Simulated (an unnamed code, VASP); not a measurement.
**Cross-check of VO2 between VASP and the unnamed code**

Wanted: the spread between two codes on one cell, functional and k mesh. The cell is taken from a series of VASP runs on this material, whose earlier steps may have relaxed, scaled or displaced it; both programs get it as it stands.

Method: plane waves, with VASP 6.6.1 beside it; zone-centre phonons at LDA, DFT+U, in the unnamed code.

**1. Set-up**

Symmetry: P4_2/mnm, No. 136, tetragonal system. Conventional cell: a = 4.436 Å, b = 4.436 Å, c = 2.979 Å, α = 90.00°, β = 90.00°, γ = 90.00°. V has 6 O at 1.88 to 1.95 Å nearest. Nearest to O lie 3 V at 1.88 to 1.95 Å. Farther neighbours and most contacts between anions are not listed. That group holds within 0.01 Å; judged at 0.001 Å it is P2_1/c (No. 14).

Coordinates:

```cif
data_structure
_symmetry_space_group_name_H-M 'P 1'
_symmetry_Int_Tables_number 1
_cell_length_a 5.3445
_cell_length_b 4.4350
_cell_length_c 5.3441
_cell_angle_alpha 90.000
_cell_angle_beta 112.236
_cell_angle_gamma 90.000
_cell_volume 117.25
loop_
_atom_site_label
_atom_site_type_symbol
_atom_site_fract_x
_atom_site_fract_y
_atom_site_fract_z
_atom_site_occupancy
V1 V 0.25006 0.99988 0.25000 1
V2 V 0.74994 0.49988 0.25000 1
V3 V 0.74994 0.00012 0.75000 1
V4 V 0.25006 0.50012 0.75000 1
O5 O 0.09972 0.79982 0.89999 1
O6 O 0.90028 0.29982 0.60001 1
O7 O 0.90028 0.20018 0.10001 1
O8 O 0.09972 0.70018 0.39999 1
O9 O 0.40021 0.29963 0.09974 1
O10 O 0.59979 0.79963 0.40026 1
O11 O 0.59979 0.70037 0.90026 1
O12 O 0.40021 0.20037 0.59974 1
```

**2. VASP: zone-centre phonons, LDA, DFT+U**

Second derivatives magnify differences that forces hide, and they need a tight electronic threshold.

Lines of VASP's logs that name or quote its potential files are left out.

Input file INCAR:

```
SYSTEM = VO2
PREC = Accurate
ENCUT = 520
EDIFF = 1E-08
NELM = 100
ISMEAR = 0
SIGMA = 0.05
LREAL = .FALSE.
ALGO = Normal
GGA = CA
NBANDS = 68
ISPIN = 2
MAGMOM = 1.051 1.051 1.051 1.051 -0.041 -0.041 -0.041 -0.041 -0.04 -0.04 -0.04 -0.04
LDAU = .TRUE.
LDAUTYPE = 2
LDAUL = 2 -1
LDAUU = 4 0
LDAUJ = 0 0
LDAUPRINT = 1
LASPH = .TRUE.
LMAXMIX = 4
LORBIT = 11
LWAVE = .FALSE.
LCHARG = .FALSE.
KPAR = 8
IBRION = 6
NFREE = 2
POTIM = 0.015
ISIF = 2
NSW = 1
```

Input file POSCAR:

```
VO2
1.0
    5.3424908931      0.0000000000      0.1480217490
    0.0000000000      4.4350195388      0.0000000000
   -2.1585484251      0.0000000000      4.8887732970
V O
4 8
Direct
    0.2500551738      0.9998796099      0.2499998730
    0.7499448262      0.4998796099      0.2500001270
    0.7499448262      0.0001203901      0.7500001270
    0.2500551738      0.5001203901      0.7499998730
    0.0997190749      0.7998236279      0.8999944217
    0.9002809251      0.2998236279      0.6000055783
    0.9002809251      0.2001763721      0.1000055783
    0.0997190749      0.7001763721      0.3999944217
    0.4002057609      0.2996336517      0.0997437883
    0.5997942391      0.7996336517      0.4002562117
    0.5997942391      0.7003663483      0.9002562117
    0.4002057609      0.2003663483      0.5997437883
```

Input file KPOINTS:

```
Automatic mesh
0
Gamma
4 5 4
0 0 0
```

The projector-augmented-wave data sets are V_sv and O (LDA family, release 64).

Launch:

```bash
$ mpirun -np 8 vasp_std
```

Numbers of over 12 decimals in the logs are rounded to 6 here.

What it wrote:

```text
[banner, memory and clock lines left out]
running    8 mpi-ranks, on    1 nodes
 distrk:  each k-point on    1 cores,    8 groups
 distr:  one band on    1 cores,    1 groups

 POSCAR found type information on POSCAR V O
 POSCAR found :  2 types and      12 ions
|                                                                             |
|           W    W    AA    RRRRR   N    N  II  N    N   GGGG   !!!           |
|           W    W   A  A   R    R  NN   N  II  NN   N  G    G  !!!           |
|           W    W  A    A  R    R  N N  N  II  N N  N  G       !!!           |
|           W WW W  AAAAAA  RRRRR   N  N N  II  N  N N  G  GGG   !            |
|           WW  WW  A    A  R   R   N   NN  II  N   NN  G    G                |
|           W    W  A    A  R    R  N    N  II  N    N   GGGG   !!!           |
|                                                                             |
|     For optimal performance we recommend to set                             |
|       NCORE = 2 up to number-of-cores-per-socket                            |
|     NCORE specifies how many cores store one orbital (NPAR=cpu/NCORE).      |
|     This setting can greatly improve the performance of VASP for DFT.       |
|     The default, NCORE=1 might be grossly inefficient on modern             |
|     multi-core architectures or massively parallel machines. Do your        |
|     Unfortunately you need to use the default for GW and RPA                |
|     calculations (for HF NCORE is supported but not extensively tested      |
|     yet).                                                                   |
|                                                                             |

 LDA part: xc-table for (Slater(with rela. corr.)+CA(PZ))
 , standard interpolation
 POSCAR, INCAR and KPOINTS ok, starting setup
 FFT: planning ... GRIDC
 FFT: planning ... GRID_SOFT
 FFT: planning ... GRID
 WAVECAR not read
 entering main loop
       N       E                     dE             d eps       ncg     rms          rms(c)
DAV:   1     0.144322819167E+04    0.14432E+04   -0.56083E+04  8192   0.162E+03
DAV:   2     0.148637891965E+02   -0.14284E+04   -0.13364E+04  8560   0.523E+02
DAV:   3    -0.130915849522E+03   -0.14578E+03   -0.14254E+03  8928   0.176E+02
DAV:   4    -0.134460995260E+03   -0.35451E+01   -0.35136E+01  9844   0.272E+01
DAV:   5    -0.134510518656E+03   -0.49523E-01   -0.49456E-01  9480   0.335E+00    0.670E+01
DAV:   6    -0.104637216800E+03    0.29873E+02   -0.16668E+02 10480   0.838E+01    0.307E+01
DAV:   7    -0.102799432157E+03    0.18378E+01   -0.62946E+01  9420   0.603E+01    0.297E+01
DAV:   8    -0.101199082533E+03    0.16003E+01   -0.54309E+00  8944   0.151E+01    0.130E+01
DAV:   9    -0.100670965179E+03    0.52812E+00   -0.15818E+00  9960   0.104E+01    0.305E+00
DAV:  10    -0.100756012822E+03   -0.85048E-01   -0.29172E-01  8352   0.329E+00    0.256E+00
DAV:  11    -0.100776302168E+03   -0.20289E-01   -0.37555E-02  8904   0.134E+00    0.688E-01
DAV:  12    -0.100775199904E+03    0.11023E-02   -0.14834E-02  8896   0.774E-01    0.257E-01
DAV:  13    -0.100774945856E+03    0.25405E-03   -0.76874E-04  8448   0.183E-01    0.154E-01
DAV:  14    -0.100775004622E+03   -0.58766E-04   -0.48042E-04  8280   0.110E-01    0.496E-02
DAV:  15    -0.100775022580E+03   -0.17957E-04   -0.52330E-05  8672   0.407E-02    0.275E-02
DAV:  16    -0.100775026098E+03   -0.35184E-05   -0.14433E-05  8236   0.257E-02    0.139E-02
DAV:  17    -0.100775030427E+03   -0.43291E-05   -0.98966E-06  9280   0.133E-02    0.964E-03
DAV:  18    -0.100775033838E+03   -0.34106E-05   -0.97484E-06  9052   0.110E-02    0.725E-03
DAV:  19    -0.100775038129E+03   -0.42916E-05   -0.32319E-05  9420   0.196E-02    0.721E-03
DAV:  20    -0.100775040234E+03   -0.21045E-05   -0.17745E-05  9620   0.150E-02    0.467E-03
DAV:  21    -0.100775040807E+03   -0.57280E-06   -0.82832E-06  9788   0.920E-03    0.334E-03
DAV:  22    -0.100775040968E+03   -0.16114E-06   -0.40225E-06  9484   0.633E-03    0.125E-03
DAV:  23    -0.100775040993E+03   -0.25415E-07   -0.30601E-07  7628   0.182E-03    0.949E-04
DAV:  24    -0.100775040995E+03   -0.14588E-08   -0.43528E-08  5256   0.106E-03
   1 F= -.10077504E+03 E0= -.10077504E+03  d E =-.225238E-22  mag=     4.0000
[...]
15 F= -.10077363E+03 E0= -.10077363E+03  d E =-.385199E-22  mag=     4.0000
[...]
16 F= -.10077360E+03 E0= -.10077360E+03  d E =-.111670E-21  mag=     4.0000
[...]
17 F= -.10077350E+03 E0= -.10077350E+03  d E =-.450359E-22  mag=     4.0000
[...]
18 F= -.10077357E+03 E0= -.10077357E+03  d E =-.363008E-22  mag=     4.0000
 Finite differences progress:
  Degree of freedom:   9/  9
  Displacement:        1/  2
  Total:              17/ 18
 bond charge predicted
       N       E                     dE             d eps       ncg     rms          rms(c)
DAV:   1    -0.100771976976E+03    0.15969E-02   -0.42721E+00 11424   0.735E+00    0.443E-01
DAV:   2    -0.100774279318E+03   -0.23023E-02   -0.40017E-02 12140   0.120E+00    0.511E-01
DAV:   3    -0.100773797987E+03    0.48133E-03   -0.16341E-03 12196   0.366E-01    0.274E-01
DAV:   4    -0.100773517033E+03    0.28095E-03   -0.13165E-03 12040   0.180E-01    0.783E-02
DAV:   5    -0.100773534212E+03   -0.17179E-04   -0.18979E-04 11940   0.729E-02    0.317E-02
DAV:   6    -0.100773532275E+03    0.19377E-05   -0.16411E-05 12716   0.230E-02    0.217E-02
DAV:   7    -0.100773536025E+03   -0.37507E-05   -0.24342E-05 13132   0.220E-02    0.117E-02
DAV:   8    -0.100773539559E+03   -0.35334E-05   -0.11385E-05 13520   0.130E-02    0.870E-03
DAV:   9    -0.100773541283E+03   -0.17246E-05   -0.33885E-06 13488   0.616E-03    0.776E-03
DAV:  10    -0.100773545581E+03   -0.42979E-05   -0.25077E-05 13176   0.148E-02    0.626E-03
DAV:  11    -0.100773551173E+03   -0.55916E-05   -0.11627E-04 13132   0.315E-02    0.416E-03
DAV:  12    -0.100773552563E+03   -0.13900E-05   -0.23042E-05 13724   0.138E-02    0.282E-03
DAV:  13    -0.100773552939E+03   -0.37628E-06   -0.45341E-06 13872   0.551E-03    0.187E-03
DAV:  14    -0.100773553073E+03   -0.13342E-06   -0.11892E-06 12060   0.303E-03    0.116E-03
DAV:  15    -0.100773553142E+03   -0.69123E-07   -0.10078E-06 12008   0.273E-03    0.810E-04
DAV:  16    -0.100773553175E+03   -0.33629E-07   -0.43646E-07 10620   0.180E-03    0.650E-04
DAV:  17    -0.100773553198E+03   -0.22745E-07   -0.12107E-07  8564   0.116E-03    0.468E-04
DAV:  18    -0.100773553212E+03   -0.13875E-07   -0.85963E-08  6928   0.964E-04    0.368E-04
DAV:  19    -0.100773553220E+03   -0.82855E-08   -0.79089E-08  6680   0.864E-04
  19 F= -.10077355E+03 E0= -.10077355E+03  d E =-.740644E-22  mag=     4.0000
 Finite differences progress:
  Degree of freedom:   9/  9
  Displacement:        2/  2
  Total:              18/ 18
```

[end of part 1 of 3]

[Lines on the potential files, build, host, timing and source positions are cut from VASP's logs without a mark.]

[Logs are printed without paths, hosts, clocks, repeated set-up lines and the standing remarks that a program may print on its own settings, such as how far it seeks lower states.]

[Hosts, paths, dates, database ids (printed as entryN), source tags and the programs' standing remarks are cut or masked in the printed files.]
